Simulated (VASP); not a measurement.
# Sb2PdPt with optB88-vdW: from relaxation to properties, part 2 of 7

Wanted: the relaxed cell of Sb2PdPt and its properties. The cell is invented: it takes the structure of a Materials Project entry for Bi2PdPt (space group 164 there), with some of its atoms replaced by other elements, volume scaled by an estimate. It may not be a known or stable phase. The atoms of the start are displaced at random from the sites of a P-3m1 cell.

VASP 6.6.1; optB88-vdW; plane waves and PAW (Pt, Sb, Pd); invented cell.

Still holding for the runs below: The k-mesh is coarse for a metal.

So far. Step 2 (Rough relaxation of the start cell): It ends with a largest force of 0.034 eV/Å and a pressure of -0.06 GPa.

## 3. Full relaxation (optB88-vdW)

Properties are meant for the cell that this level of theory prefers, so cell and atoms are relaxed first (ISIF = 3) until forces and stress are small; EDIFFG sets the threshold.

Contents of INCAR:

```
SYSTEM = Sb2PdPt
PREC = Accurate
ENCUT = 400
EDIFF = 1E-06
NELM = 100
ISMEAR = -1
SIGMA = 0.05
LREAL = .FALSE.
ALGO = Normal
GGA = BO
AGGAC = 0
LUSE_VDW = .TRUE.
PARAM1 = 0.1833333333
PARAM2 = 0.22
LASPH = .TRUE.
NBANDS = 21
LORBIT = 11
LWAVE = .FALSE.
LCHARG = .FALSE.
KPAR = 2
IBRION = 2
NSW = 60
ISIF = 3
EDIFFG = -0.01
```

Contents of POSCAR:

```
Sb2PdPt
1.0
    3.6455762300     -2.1060475700      0.0000000000
    3.6455762300      2.1060475700      0.0000000000
   -0.0015116400      0.0000000000      5.5615610200
Pt Sb Pd
1 2 1
Direct
    0.9998230400      0.9998230400      0.0002749690
    0.6648792400      0.6648792400      0.7559735870
    0.3318830450      0.3318830450      0.2449955980
    0.9961941780      0.9961941780      0.5006118450
```

Contents of KPOINTS:

```
Automatic mesh
0
Gamma
6 6 4
0 0 0
```

Potentials, in the order of the species: Pt, Sb and Pd (PBE family, release 64).

The cell reached was symmetrised within 0.01 Å before this step, which raises the operations from 1 to 2, which the run then keeps.

Started as:

```
$ mpirun -np 2 vasp_std
```

The log of the run:

```text
[banner, memory and clock lines left out]
running    2 mpi-ranks, on    1 nodes
 distrk:  each k-point on    1 cores,    2 groups
 distr:  one band on    1 cores,    1 groups

 POSCAR found type information on POSCAR PtSbPd
 POSCAR found :  3 types and       4 ions
 [... a notice as in an earlier step ...]

 [... a notice as in an earlier step ...]

 LDA part: xc-table for (Slater+PW92), standard interpolation
 POSCAR, INCAR and KPOINTS ok, starting setup
 FFT: planning ... GRIDC
 FFT: planning ... GRID_SOFT
 FFT: planning ... GRID
 WAVECAR not read
 entering main loop
       N       E                     dE             d eps       ncg     rms          rms(c)
DAV:   1     0.151428879459E+03    0.15143E+03   -0.10782E+04  2006   0.997E+02
DAV:   2    -0.558028659775E+01   -0.15701E+03   -0.14791E+03  2282   0.220E+02
DAV:   3    -0.119184414911E+02   -0.63382E+01   -0.61641E+01  2333   0.465E+01
DAV:   4    -0.119993265832E+02   -0.80885E-01   -0.80790E-01  2189   0.574E+00
DAV:   5    -0.120006609956E+02   -0.13344E-02   -0.13341E-02  2362   0.779E-01    0.971E+00
DAV:   6    -0.117339675564E+02    0.26669E+00   -0.13929E+00  2127   0.110E+01    0.525E+00
DAV:   7    -0.116605531424E+02    0.73414E-01   -0.42504E-01  2085   0.829E+00    0.309E+00
DAV:   8    -0.116278540178E+02    0.32699E-01   -0.15814E-01  2130   0.498E+00    0.890E-01
DAV:   9    -0.116224365958E+02    0.54174E-02   -0.35180E-02  2189   0.204E+00    0.255E-01
DAV:  10    -0.116224067201E+02    0.29876E-04   -0.14182E-03  2264   0.296E-01    0.171E-01
DAV:  11    -0.116224406151E+02   -0.33895E-04   -0.66163E-04  2119   0.192E-01    0.330E-02
DAV:  12    -0.116224297990E+02    0.10816E-04   -0.51905E-05  2329   0.838E-02    0.903E-03
DAV:  13    -0.116224318448E+02   -0.20459E-05   -0.57784E-06  2119   0.189E-02    0.428E-03
DAV:  14    -0.116224315526E+02    0.29221E-06   -0.51748E-07  1492   0.741E-03
   1 F= -.11622432E+02 E0= -.11614861E+02  d E =-.116224E+02
 curvature:   0.00 expect dE= 0.000E+00 dE for cont linesearch  0.000E+00
 trial: gam= 0.00000 g(F)=  0.365E-03 g(S)=  0.210E-01 ort = 0.000E+00 (trialstep = 0.100E+01)
 search vector abs. value=  0.214E-01
 bond charge predicted
       N       E                     dE             d eps       ncg     rms          rms(c)
DAV:   1    -0.116738524218E+02   -0.51421E-01   -0.19983E+00  2019   0.945E+00    0.109E+00
DAV:   2    -0.116442262837E+02    0.29626E-01   -0.50420E-02  2164   0.187E+00    0.513E-01
DAV:   3    -0.116365364350E+02    0.76898E-02   -0.10451E-02  2177   0.758E-01    0.212E-01
DAV:   4    -0.116355289160E+02    0.10075E-02   -0.41329E-03  2204   0.512E-01    0.101E-01
DAV:   5    -0.116355270071E+02    0.19088E-05   -0.29468E-04  2229   0.187E-01    0.627E-02
DAV:   6    -0.116355227296E+02    0.42775E-05   -0.53447E-05  2213   0.898E-02    0.160E-02
DAV:   7    -0.116355224227E+02    0.30693E-06   -0.82746E-06  2237   0.269E-02
   2 F= -.11635522E+02 E0= -.11628378E+02  d E =-.130909E-01
[... from here on, the cycles between the ionic steps are left out ...]
   3 F= -.11636838E+02 E0= -.11630027E+02  d E =-.144068E-01
   4 F= -.11638099E+02 E0= -.11633345E+02  d E =-.126035E-02
   5 F= -.11640578E+02 E0= -.11634878E+02  d E =-.373980E-02
   6 F= -.11640577E+02 E0= -.11634849E+02  d E =-.373837E-02
   7 F= -.11640632E+02 E0= -.11634918E+02  d E =-.548924E-04
   8 F= -.11640714E+02 E0= -.11635049E+02  d E =-.137300E-03
   9 F= -.11640749E+02 E0= -.11635109E+02  d E =-.345614E-04
  10 F= -.11640762E+02 E0= -.11635148E+02  d E =-.476677E-04
 curvature:  -1.18 expect dE=-0.948E-04 dE for cont linesearch -0.160E-06
 trial: gam= 1.08430 g(F)=  0.218E-04 g(S)=  0.584E-04 ort = 0.497E-05 (trialstep = 0.403E+00)
 search vector abs. value=  0.306E-03
 bond charge predicted
       N       E                     dE             d eps       ncg     rms          rms(c)
DAV:   1    -0.116407869322E+02   -0.25071E-04   -0.13352E-02  1974   0.603E-01    0.270E-02
DAV:   2    -0.116407926901E+02   -0.57578E-05   -0.24841E-04  2284   0.120E-01    0.140E-02
DAV:   3    -0.116407900160E+02    0.26741E-05   -0.18093E-05  2184   0.406E-02    0.689E-03
DAV:   4    -0.116407893769E+02    0.63911E-06   -0.12368E-06  1240   0.114E-02
  11 F= -.11640789E+02 E0= -.11635164E+02  d E =-.276666E-04
 trial-energy change:   -0.000028  1 .order   -0.000028   -0.000034   -0.000022
 step:   1.1103(harm=  1.1103)  dis= 0.00301  next Energy=   -11.640809 (dE=-0.475E-04)
 reached required accuracy - stopping structural energy minimisation
```

Elapsed: 3.8 min, on 2 MPI ranks of Intel Xeon 6975P-C (Granite Rapids), shared host; peak memory 0.79 GiB; 7.5 min of CPU time.

OUTCAR, selected parts (step 3):

```text
  LATTYP: Found a base centered monoclinic cell.
 ALAT       =     7.2911524600
 B/A-ratio  =     0.5776995013
 C/A-ratio  =     0.7627821879
 COS(beta)  =    -0.0002718014

 Subroutine GETGRP returns: Found  2 space group operations
 (whereof  2 operations were pure point group operations)

The static configuration has the point symmetry C_1h.

 Found     47 irreducible k-points:

   k-points           NKPTS =     47   k-points in BZ     NKDIM =     47   number of bands    NBANDS=     21

   dimension x,y,z NGX =    28 NGY =   28 NGZ =   36
   dimension x,y,z NGXF=    56 NGYF=   56 NGZF=   72

   ENCUT  =  400.0 eV  29.40 Ry    5.42 a.u.   6.87  6.87  9.07*2*pi/ulx,y,z

   NELECT =      30.0000    total number of electrons

 E-fermi :   8.9380

 k-point     1 :       0.0000    0.0000    0.0000
  band No.  band energies     occupation
    ...
      8       5.1438      2.00000
      9       5.7234      2.00000
     10       5.7234      2.00000
     11       6.7577      2.00000
     12       6.7577      2.00000
     13       9.0190      0.33062
     14       9.2861      0.00189
     15       9.2862      0.00189
     16      11.1886      0.00000
     17      12.0096      0.00000
    ...

 k-point     2 :       0.1667    0.0000    0.0000
  band No.  band energies     occupation
    ...
     11       6.7111      2.00000
     12       6.7589      2.00000
     13       7.6708      2.00000
     14       8.7386      1.96361
     15       8.9000      1.36266
     16      10.5255      0.00000
     17      11.4087      0.00000
     18      12.1743      0.00000
     19      13.2205      0.00000
     20      14.1007      0.00000
    ...

Total vdW correction in eV:      5.6698210

  Total        0.0395278      0.0349086      0.0255558      0.0000000      0.0000000      0.0001564
  in kB        0.7418982      0.6552008      0.4796571      0.0000000      0.0000000      0.0029357
  external PRESSURE =       0.6255854 kB  Pullay stress =       0.0000000 kB

  energy-cutoff  :      400.00
  volume of cell :       85.36
      direct lattice vectors                 reciprocal lattice vectors
     3.600034510 -2.078484763  0.000509766     0.138887555 -0.240559858  0.000017054
     3.600034510  2.078484763  0.000509766     0.138887555  0.240559858  0.000017054
    -0.000700405  0.000000000  5.704073901    -0.000024824  0.000000000  0.175313294

 POSITION                                       TOTAL-FORCE (eV/Angst)
 -----------------------------------------------------------------------------------
      7.18925      0.00000      0.00331        -0.005177      0.000000      0.005652
      4.78679      0.00000      4.30682        -0.000472      0.000000      0.003340
      2.38702      0.00000      1.40355         0.000203      0.000000     -0.003651
      7.18411      0.00000      2.85607         0.005446      0.000000     -0.005341
 -----------------------------------------------------------------------------------
    total drift:                               -0.000210     -0.000000      0.000056

  FREE ENERGIE OF THE ION-ELECTRON SYSTEM (eV)
  ---------------------------------------------------
  free  energy   TOTEN  =       -11.6407893769 eV

  energy  without entropy=      -11.6295383871  energy(sigma->0) =      -11.63516388

Total vdW correction in eV:      5.6697962

 total charge
# of ion       s       p       d       tot
------------------------------------------
    1        0.669   0.515   8.177   9.362
    2        1.172   1.148   0.061   2.381
    3        1.172   1.148   0.061   2.381
    4        0.437   0.446   8.627   9.510
--------------------------------------------------
tot          3.451   3.258  16.925  23.634

[... 1 part as in an earlier step ...]

[... 7 further parts left out ...]
```

The run keeps the 2 symmetry operations of its start, so it cannot find a distortion of lower symmetry.

Step by step:

```
step  energy less that of the first step (eV)  largest force (eV/Å)  pressure (GPa)  volume (Å³)
   1                                   0.0000                0.0524            0.35        85.40
   2                                  -0.0131                0.0269           -0.58        85.97
   3                                  -0.0144                0.0259           -1.06        86.27
   4                                  -0.0157                0.0261            0.96        84.70
   5                                  -0.0181                0.0262            0.04        85.39
   6                                  -0.0181                0.0264            0.01        85.41
   7                                  -0.0182                0.0229           -0.01        85.42
   8                                  -0.0183                0.0223           -0.05        85.43
   9                                  -0.0183                0.0186            0.02        85.39
  10                                  -0.0183                0.0147            0.07        85.35
  11                                  -0.0184                0.0077            0.06        85.36
```

```
     cell as run  before  after  change
           a (Å)   4.210  4.157  -1.3 %
           b (Å)   4.210  4.157  -1.3 %
           c (Å)   5.562  5.704  +2.6 %
           α (°)   90.01  90.00  -0.0 %
           β (°)   90.01  90.00  -0.0 %
           γ (°)   60.03  60.00  -0.0 %
volume (Å³/atom)   21.35  21.34  -0.0 %
```

The atoms that moved most (Å, as changes of fractional coordinates times the final cell):

```
atom      dx     dy      dz  length
 Pd4   0.012  0.000   0.000   0.012
 Pt1  -0.010  0.000   0.001   0.010
 Sb3  -0.002  0.000   0.006   0.006
 Sb2   0.000  0.000  -0.006   0.006
```

Final coordinates:

```cif
data_structure
_symmetry_space_group_name_H-M 'P 1'
_symmetry_Int_Tables_number 1
_cell_length_a 4.1570
_cell_length_b 4.1570
_cell_length_c 5.7041
_cell_angle_alpha 89.999
_cell_angle_beta 89.999
_cell_angle_gamma 60.000
_cell_volume 85.36
loop_
_atom_site_label
_atom_site_type_symbol
_atom_site_fract_x
_atom_site_fract_y
_atom_site_fract_z
_atom_site_occupancy
Pt1 Pt 0.99850 0.99850 0.00040 1
Sb2 Sb 0.66490 0.66490 0.75492 1
Sb3 Sb 0.33155 0.33155 0.24600 1
Pd4 Pd 0.99783 0.99783 0.50053 1
```

This step gave:

```yaml
irreducible_k_points: 47
symmetry_operations: 2
free_energy_toten: -11.64 eV
energy_at_zero_smearing: -11.64 eV
fermi_energy: 8.938 eV
pressure: 0.06256 GPa
scf_cycles_over_all_ionic_steps: 71
```

It ends with a largest force of 0.008 eV/Å and a pressure of 0.06 GPa.

(Continued in part 3 of 7.)

[Lines on the potential files, build, host, timing and source positions are cut from VASP's logs without a mark.]

[Logs are printed without paths, hosts, clocks, repeated set-up lines and the standing remarks that a program may print on its own settings, such as how far it seeks lower states.]

[Hosts, paths, dates, database ids (printed as entryN), source tags and the programs' standing remarks are cut or masked in the printed files.]

[A measured line is paired with the nearest computed mode of its activity, which favours agreement.]

[In band tables of VASP the shares of atoms and orbitals are scaled to a sum of 1 inside the atoms' spheres.]
